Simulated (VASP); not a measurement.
# IrO2: how cutoff and mesh change the relaxed cell, part 2 of 2

How far does the relaxed cell of IrO2 depend on cutoff and k mesh? The starting structure is a measured crystal structure from the Crystallography Open Database. The first relaxation on each setting starts from this cell expanded by 3 % in volume.

VASP 6.6.1.

Results so far: reference 10.61 Å³ an atom; a cutoff of 400 eV 10.39 Å³ an atom; a 4×4×5 mesh 10.61 Å³ an atom.

The database entry behind the starting cell is an old determination (1926), so it need not match the best structure at ambient conditions.

### Step 5. Relaxation with a cutoff of 680 eV

Level of this step: PBEsol, no spin polarisation; plane waves and PAW (Ir, O) (VASP).

Against step 2 the input has ENCUT = 680. This run starts from the cell of an earlier relaxation, which isn't shown; the restart sets up the plane waves anew.

INCAR reads:

```
SYSTEM = IrO2
PREC = Accurate
ENCUT = 680
EDIFF = 1E-06
NELM = 100
ISMEAR = 1
SIGMA = 0.15
LREAL = .FALSE.
ALGO = Normal
GGA = PS
NBANDS = 27
LASPH = .TRUE.
LORBIT = 11
LWAVE = .FALSE.
LCHARG = .FALSE.
KPAR = 8
IBRION = 2
NSW = 50
ISIF = 3
EDIFFG = -0.006
```

POSCAR reads:

```
IrO2
1.0
    4.4830043725      0.0000000000      0.0000000000
    0.0000000000      4.4830043725      0.0000000000
    0.0000000000      0.0000000000      3.1638772588
Ir O
2 4
Direct
    0.5000000000      0.5000000000      0.5000000000
    0.0000000000      0.0000000000      0.0000000000
    0.8088900062      0.1911099938      0.5000000000
    0.6911099938      0.6911099938      0.0000000000
    0.1911099938      0.8088900062      0.5000000000
    0.3088900062      0.3088900062      0.0000000000
```

KPOINTS reads:

```
Automatic mesh
0
Gamma
8 8 10
0 0 0
```

The projector-augmented-wave data sets are Ir and O (PBE family, release 64).

Launch:

```sh
$ mpirun -np 8 vasp_std
```

The program printed:

```text
[... set-up lines as in an earlier step ...]
 entering main loop
       N       E                     dE             d eps       ncg     rms          rms(c)
DAV:   1     0.539828326286E+03    0.53983E+03   -0.24929E+04  4860   0.193E+03
DAV:   2     0.100722781682E+02   -0.52976E+03   -0.51167E+03  4934   0.489E+02
DAV:   3    -0.504789058696E+02   -0.60551E+02   -0.58341E+02  6489   0.171E+02
DAV:   4    -0.528291681327E+02   -0.23503E+01   -0.23289E+01  5737   0.324E+01
[...]
DAV:  11    -0.455742811855E+02    0.14940E-03   -0.97722E-04  6860   0.263E-01    0.710E-02
DAV:  12    -0.455742757044E+02    0.54811E-05   -0.86275E-05  5601   0.755E-02    0.784E-03
DAV:  13    -0.455742754130E+02    0.29138E-06   -0.54985E-06  5793   0.284E-02
   1 F= -.45574275E+02 E0= -.45575009E+02  d E =-.455743E+02
[...]
reached required accuracy - stopping structural energy minimisation
```

The job ended after 63 s (8 MPI ranks of AMD EPYC 7R43, shared host; peak memory 2.5 GiB; 8.2 min of CPU time).

OUTCAR, selected parts (step 5):

```text
  Total       -0.0162642     -0.0162642     -0.0107958      0.0000000      0.0000000      0.0000000
  in kB       -0.4098120     -0.4098120     -0.2720243      0.0000000      0.0000000      0.0000000
  external PRESSURE =      -0.3638827 kB  Pullay stress =       0.0000000 kB

 POSITION                                       TOTAL-FORCE (eV/Angst)
 -----------------------------------------------------------------------------------
      2.24150      2.24150      1.58194         0.000000      0.000000     -0.000000
      0.00000      0.00000      0.00000         0.000000      0.000000     -0.000000
      3.62626      0.85675      1.58194        -0.001033      0.001033     -0.000000
      3.09825      3.09825      0.00000         0.001033      0.001033     -0.000000
      0.85675      3.62626      1.58194         0.001033     -0.001033     -0.000000
      1.38476      1.38476      0.00000        -0.001033     -0.001033      0.000000
 -----------------------------------------------------------------------------------
    total drift:                                0.000000     -0.000000     -0.000000

  FREE ENERGIE OF THE ION-ELECTRON SYSTEM (eV)
  ---------------------------------------------------
  free  energy   TOTEN  =       -45.5742754130 eV

  energy  without entropy=      -45.5764759856  energy(sigma->0) =      -45.57500894

[... 2 parts as in an earlier step ...]

[... 2 further parts left out ...]
[key lines of the parts left out:]
E-fermi :   6.1818
```

With a cutoff of 680 eV the cell ends at 10.598 Å³ an atom, -0.09 % from the reference.

### Step 6. Relaxation with a 10×10×14 mesh

Against step 2 the input has a 10×10×14 mesh. This run starts from the cell of an earlier relaxation, which isn't shown; the restart sets up the plane waves anew.

INCAR: that of step 5 with these lines changed.

```diff
@@ -2,3 +2,3 @@
 PREC = Accurate
-ENCUT = 680
+ENCUT = 520
 EDIFF = 1E-06
```

POSCAR reads:

```
IrO2
1.0
    4.4847218810      0.0000000000      0.0000000000
    0.0000000000      4.4847218810      0.0000000000
    0.0000000000      0.0000000000      3.1646230515
Ir O
2 4
Direct
    0.5000000000      0.5000000000      0.5000000000
    0.0000000000      0.0000000000      0.0000000000
    0.8089066556      0.1910933444      0.5000000000
    0.6910933444      0.6910933444      0.0000000000
    0.1910933444      0.8089066556      0.5000000000
    0.3089066556      0.3089066556      0.0000000000
```

KPOINTS reads:

```
Automatic mesh
0
Gamma
10 10 14
0 0 0
```

Launch:

```sh
$ mpirun -np 8 vasp_std
```

The program printed:

```text
[... set-up lines as in an earlier step ...]
 entering main loop
       N       E                     dE             d eps       ncg     rms          rms(c)
DAV:   1     0.461230189730E+03    0.46123E+03   -0.21432E+04  9072   0.155E+03
DAV:   2    -0.470636083508E+00   -0.46170E+03   -0.44490E+03  9294   0.443E+02
DAV:   3    -0.510003625708E+02   -0.50530E+02   -0.48692E+02 11983   0.151E+02
DAV:   4    -0.528293256066E+02   -0.18290E+01   -0.18140E+01 10743   0.284E+01
[...]
DAV:  11    -0.455548159344E+02    0.14870E-03   -0.97430E-04 12665   0.257E-01    0.723E-02
DAV:  12    -0.455548121120E+02    0.38224E-05   -0.81497E-05 10455   0.725E-02    0.813E-03
DAV:  13    -0.455548117277E+02    0.38429E-06   -0.60163E-06 11068   0.302E-02
   1 F= -.45554812E+02 E0= -.45554575E+02  d E =-.455548E+02
[...]
reached required accuracy - stopping structural energy minimisation
```

Elapsed: 75 s, on 8 MPI ranks; peak memory 2.7 GiB.

OUTCAR, selected parts (step 6):

```text
  Total       -0.0165506     -0.0165506     -0.0171265     -0.0000000      0.0000000      0.0000000
  in kB       -0.4166127     -0.4166127     -0.4311093     -0.0000000      0.0000000      0.0000000
  external PRESSURE =      -0.4214449 kB  Pullay stress =       0.0000000 kB

 POSITION                                       TOTAL-FORCE (eV/Angst)
 -----------------------------------------------------------------------------------
      2.24236      2.24236      1.58231         0.000000      0.000000      0.000000
      0.00000      0.00000      0.00000         0.000000      0.000000      0.000000
      3.62772      0.85700      1.58231        -0.001630      0.001630     -0.000000
      3.09936      3.09936      0.00000         0.001630      0.001630     -0.000000
      0.85700      3.62772      1.58231         0.001630     -0.001630      0.000000
      1.38536      1.38536      0.00000        -0.001630     -0.001630      0.000000
 -----------------------------------------------------------------------------------
    total drift:                               -0.000000      0.000000     -0.000000

  FREE ENERGIE OF THE ION-ELECTRON SYSTEM (eV)
  ---------------------------------------------------
  free  energy   TOTEN  =       -45.5548117277 eV

  energy  without entropy=      -45.5541024980  energy(sigma->0) =      -45.55457532

[... 1 part as in an earlier step ...]

[... 3 further parts left out ...]
[key lines of the parts left out:]
E-fermi :   6.1668
```

With a 10×10×14 mesh the cell ends at 10.608 Å³ an atom, +0.01 % from the reference.

### Step 7. The runs compared

```csv
run,volume (Å³/atom),change (%),pressure left (GPa),core minutes
reference,10.607,-,-0.04,26.3
a cutoff of 400 eV,10.391,-2.04,0.02,35.9
a 4×4×5 mesh,10.605,-0.02,-0.02,13.0
a cutoff of 680 eV,10.598,-0.09,-0.04,44.1
a 10×10×14 mesh,10.608,0.01,-0.04,54.1
```

Core minutes are wall time times ranks, summed over the relaxations behind a row (those for a bulk modulus apart), on shared hosts.

### Step 8. What came out

| Property | Result |
| --- | --- |
| volume of the reference | 10.61 Å³/atom |
| volume against the reference, a cutoff of 400 eV | -2.04 % |
| volume against the reference, a 4×4×5 mesh | -0.02 % |
| volume against the reference, a cutoff of 680 eV | -0.09 % |
| volume against the reference, a 10×10×14 mesh | +0.01 % |

**Reading.** The volume moves most with a cutoff of 400 eV: -2.04 % against the reference (520 eV, 8×8×10 mesh). On finer settings it changes by -0.09 % with a cutoff of 680 eV and +0.01 % with a 10×10×14 mesh. The relaxations stop with up to 0.04 GPa left, which at a bulk modulus of 50 GPa, to name a scale, is 0.08 % of the volume, and more along a soft axis. That understates it: a restart alone still moved the volume by up to 0.5 %. A cell that shrinks at the lower cutoff is the usual mark of Pulay stress, the error that a plane-wave basis makes when it is kept while the volume changes. Further runs on this material are not shown.

[Lines on the potential files, build, host, timing and source positions are cut from VASP's logs without a mark.]

[Logs are printed without paths, hosts, clocks, repeated set-up lines and the standing remarks that a program may print on its own settings, such as how far it seeks lower states.]

[Hosts, paths, dates, database ids (printed as entryN), source tags and the programs' standing remarks are cut or masked in the printed files.]
